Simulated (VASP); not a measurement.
# Bi2Pd (Urvantsevite): how cutoff and mesh change the relaxed cell, part 2 of 2

Aim: test the relaxed volume of Bi2Pd (Urvantsevite) against cutoff and mesh. The starting structure is a measured crystal structure from the Crystallography Open Database. The first relaxation on each setting starts from this cell expanded by 3 % in volume.

VASP 6.6.1.

Results so far: reference 24.09 Å³ an atom; a cutoff of 250 eV 23.79 Å³ an atom; an 8×8×8 mesh 24.35 Å³ an atom.

### Step 5. Relaxation with a cutoff of 600 eV

Level of this step: PBEsol; plane waves and PAW (Bi_d, Pd) (VASP).

Against step 2 the input has ENCUT = 600. This run starts from the cell of an earlier relaxation, which isn't shown; the restart sets up the plane waves anew.

The input, INCAR:

```
SYSTEM = Bi2Pd
PREC = Accurate
ENCUT = 600
EDIFF = 1E-06
NELM = 100
ISMEAR = 1
SIGMA = 0.15
LREAL = .FALSE.
ALGO = Normal
GGA = PS
NBANDS = 26
LASPH = .TRUE.
LORBIT = 11
LWAVE = .FALSE.
LCHARG = .FALSE.
KPAR = 16
IBRION = 2
NSW = 50
ISIF = 3
EDIFFG = -0.006
```

The input, POSCAR:

```
Bi2Pd
1.0
   -1.6820932268      1.6820932268      6.3864568510
    1.6820932268     -1.6820932268      6.3864568510
    1.6820932268      1.6820932268     -6.3864568510
Bi Pd
2 1
Direct
    0.6371152048      0.6371152048      0.0000000000
    0.3628847952      0.3628847952      0.0000000000
    0.0000000000      0.0000000000      0.0000000000
```

The input, KPOINTS:

```
Automatic mesh
0
Gamma
14 14 14
0 0 0
```

The projector-augmented-wave data sets are Bi_d and Pd (PBE family, release 64).

Launch:

```console
mpirun -np 16 vasp_std
```

What it wrote:

```text
[... set-up lines as in an earlier step ...]
 entering main loop
       N       E                     dE             d eps       ncg     rms          rms(c)
DAV:   1     0.433927343605E+03    0.43393E+03   -0.22430E+04 12688   0.210E+03
DAV:   2     0.233835954936E+02   -0.41054E+03   -0.40246E+03 12754   0.521E+02
DAV:   3    -0.141471710309E+02   -0.37531E+02   -0.36941E+02 15298   0.166E+02
DAV:   4    -0.154361296425E+02   -0.12890E+01   -0.12856E+01 14974   0.312E+01
[...]
DAV:  10    -0.152736716284E+02    0.59115E-04   -0.54313E-04 13728   0.176E-01    0.278E-02
DAV:  11    -0.152736713348E+02    0.29359E-06   -0.68233E-05 16952   0.619E-02    0.506E-03
DAV:  12    -0.152736707498E+02    0.58503E-06   -0.42343E-06 12270   0.178E-02
   1 F= -.15273671E+02 E0= -.15273599E+02  d E =-.152737E+02
[...]
N       E                     dE             d eps       ncg     rms          rms(c)
DAV:   1    -0.152740942754E+02   -0.42294E-03   -0.10212E-02 13938   0.128E+00    0.122E-01
DAV:   2    -0.152737764372E+02    0.31784E-03   -0.17978E-03 13590   0.433E-01    0.607E-02
DAV:   3    -0.152736922497E+02    0.84187E-04   -0.33719E-04 14496   0.180E-01    0.242E-02
DAV:   4    -0.152736770902E+02    0.15160E-04   -0.88910E-05 17446   0.106E-01    0.484E-03
DAV:   5    -0.152736782037E+02   -0.11135E-05   -0.50621E-06 12274   0.221E-02    0.336E-03
DAV:   6    -0.152736787858E+02   -0.58217E-06   -0.11190E-06  6960   0.111E-02
   2 F= -.15273679E+02 E0= -.15273606E+02  d E =-.803607E-05
 trial-energy change:   -0.000008  1 .order   -0.000008   -0.000019    0.000002
 step:   0.8896(harm=  0.8896)  dis= 0.00013  next Energy=   -15.273679 (dE=-0.853E-05)
 reached required accuracy - stopping structural energy minimisation
```

The job ended after 2.8 min (16 MPI ranks of Intel Xeon Platinum 8559C (Emerald Rapids), shared host; peak memory 14 GiB).

OUTCAR, selected parts (step 5):

```text
  Total        0.0090604      0.0090604     -0.0053215      0.0000000      0.0000000     -0.0000000
  in kB        0.2010106      0.2010106     -0.1180603      0.0000000      0.0000000     -0.0000000
  external PRESSURE =       0.0946536 kB  Pullay stress =       0.0000000 kB

 POSITION                                       TOTAL-FORCE (eV/Angst)
 -----------------------------------------------------------------------------------
      1.68174      1.68174      1.75042        -0.000000     -0.000000      0.003389
      0.00000      0.00000      4.63314        -0.000000     -0.000000     -0.003389
      0.00000      0.00000      0.00000         0.000000      0.000000      0.000000
 -----------------------------------------------------------------------------------
    total drift:                               -0.000000     -0.000000     -0.000000

  FREE ENERGIE OF THE ION-ELECTRON SYSTEM (eV)
  ---------------------------------------------------
  free  energy   TOTEN  =       -15.2736787858 eV

  energy  without entropy=      -15.2734598909  energy(sigma->0) =      -15.27360582

[... 2 parts as in an earlier step ...]

[... 2 further parts left out ...]
[key lines of the parts left out:]
E-fermi :   9.2150
```

With a cutoff of 600 eV the cell ends at 24.072 Å³ an atom, -0.08 % from the reference.

### Step 6. Relaxation with a 20×20×20 mesh

Against step 2 the input has a 20×20×20 mesh. This run starts from the cell of an earlier relaxation, which isn't shown; the restart sets up the plane waves anew.

Changes to INCAR since step 5:

```diff
@@ -2,3 +2,3 @@
 PREC = Accurate
-ENCUT = 600
+ENCUT = 450
 EDIFF = 1E-06
```

The input, POSCAR:

```
Bi2Pd
1.0
   -1.6814290164      1.6814290164      6.3983969810
    1.6814290164     -1.6814290164      6.3983969810
    1.6814290164      1.6814290164     -6.3983969810
Bi Pd
2 1
Direct
    0.6368709527      0.6368709527      0.0000000000
    0.3631290473      0.3631290473      0.0000000000
    0.0000000000      0.0000000000      0.0000000000
```

The input, KPOINTS:

```
Automatic mesh
0
Gamma
20 20 20
0 0 0
```

Launch:

```console
mpirun -np 16 vasp_std
```

What it wrote:

```text
[... set-up lines as in an earlier step ...]
 entering main loop
       N       E                     dE             d eps       ncg     rms          rms(c)
DAV:   1     0.394598182979E+03    0.39460E+03   -0.19167E+04 33470   0.172E+03
DAV:   2     0.190649242225E+02   -0.37553E+03   -0.36815E+03 33940   0.462E+02
DAV:   3    -0.143594875232E+02   -0.33424E+02   -0.32992E+02 40598   0.153E+02
DAV:   4    -0.154497435918E+02   -0.10903E+01   -0.10877E+01 39768   0.290E+01
[...]
DAV:  10    -0.152720399732E+02    0.61208E-04   -0.55583E-04 36076   0.178E-01    0.281E-02
DAV:  11    -0.152720396418E+02    0.33135E-06   -0.69682E-05 44310   0.629E-02    0.517E-03
DAV:  12    -0.152720390194E+02    0.62240E-06   -0.43760E-06 32614   0.184E-02
   1 F= -.15272039E+02 E0= -.15271811E+02  d E =-.152720E+02
[...]
reached required accuracy - stopping structural energy minimisation
```

Elapsed: 2.4 min, on 16 MPI ranks; peak memory 17 GiB; 38 min of CPU time.

OUTCAR, selected parts (step 6):

```text
  Total        0.0049198      0.0049198     -0.0010977      0.0000000     -0.0000000      0.0000000
  in kB        0.1089347      0.1089347     -0.0243051      0.0000000     -0.0000000      0.0000000
  external PRESSURE =       0.0645214 kB  Pullay stress =       0.0000000 kB

 POSITION                                       TOTAL-FORCE (eV/Angst)
 -----------------------------------------------------------------------------------
      0.00000      0.00000      8.14991         0.000000      0.000000      0.001142
      0.00000      0.00000      4.64689         0.000000      0.000000     -0.001142
      0.00000      0.00000      0.00000        -0.000000     -0.000000      0.000000
 -----------------------------------------------------------------------------------
    total drift:                               -0.000000      0.000000     -0.000000

  FREE ENERGIE OF THE ION-ELECTRON SYSTEM (eV)
  ---------------------------------------------------
  free  energy   TOTEN  =       -15.2720390194 eV

  energy  without entropy=      -15.2713560155  energy(sigma->0) =      -15.27181135

[... 1 part as in an earlier step ...]

[... 3 further parts left out ...]
[key lines of the parts left out:]
E-fermi :   9.1870
```

With a 20×20×20 mesh the cell ends at 24.119 Å³ an atom, +0.11 % from the reference.

### Step 7. All runs side by side

```csv
run,volume (Å³/atom),change (%),pressure left (GPa),core minutes
reference,24.092,-,0.01,113.0
a cutoff of 250 eV,23.788,-1.26,0.01,73.6
an 8×8×8 mesh,24.35,1.07,-0.01,51.4
a cutoff of 600 eV,24.072,-0.08,0.01,251.0
a 20×20×20 mesh,24.119,0.11,0.01,377.0
```

Core minutes are wall time times ranks, summed over the relaxations behind a row (those for a bulk modulus apart), on shared hosts.

### Step 8. What came out

| Quantity | Value |
| --- | --- |
| volume of the reference | 24.09 Å³/atom |
| volume against the reference, a cutoff of 250 eV | -1.26 % |
| volume against the reference, an 8×8×8 mesh | +1.07 % |
| volume against the reference, a cutoff of 600 eV | -0.08 % |
| volume against the reference, a 20×20×20 mesh | +0.11 % |

The volume moves most with a cutoff of 250 eV: -1.26 % against the reference (450 eV, 14×14×14 mesh). On finer settings it changes by -0.08 % with a cutoff of 600 eV and +0.11 % with a 20×20×20 mesh. The axes move most with an 8×8×8 mesh: a by -0.5 % and c by +2.1 %, which partly cancels in the volume. A cell that shrinks at the lower cutoff is the usual mark of Pulay stress, the error that a plane-wave basis makes when it is kept while the volume changes. Further runs on this material are not shown.

[Lines on the potential files, build, host, timing and source positions are cut from VASP's logs without a mark.]

[Logs are printed without paths, hosts, clocks, repeated set-up lines and the standing remarks that a program may print on its own settings, such as how far it seeks lower states.]

[Hosts, paths, dates, database ids (printed as entryN), source tags and the programs' standing remarks are cut or masked in the printed files.]
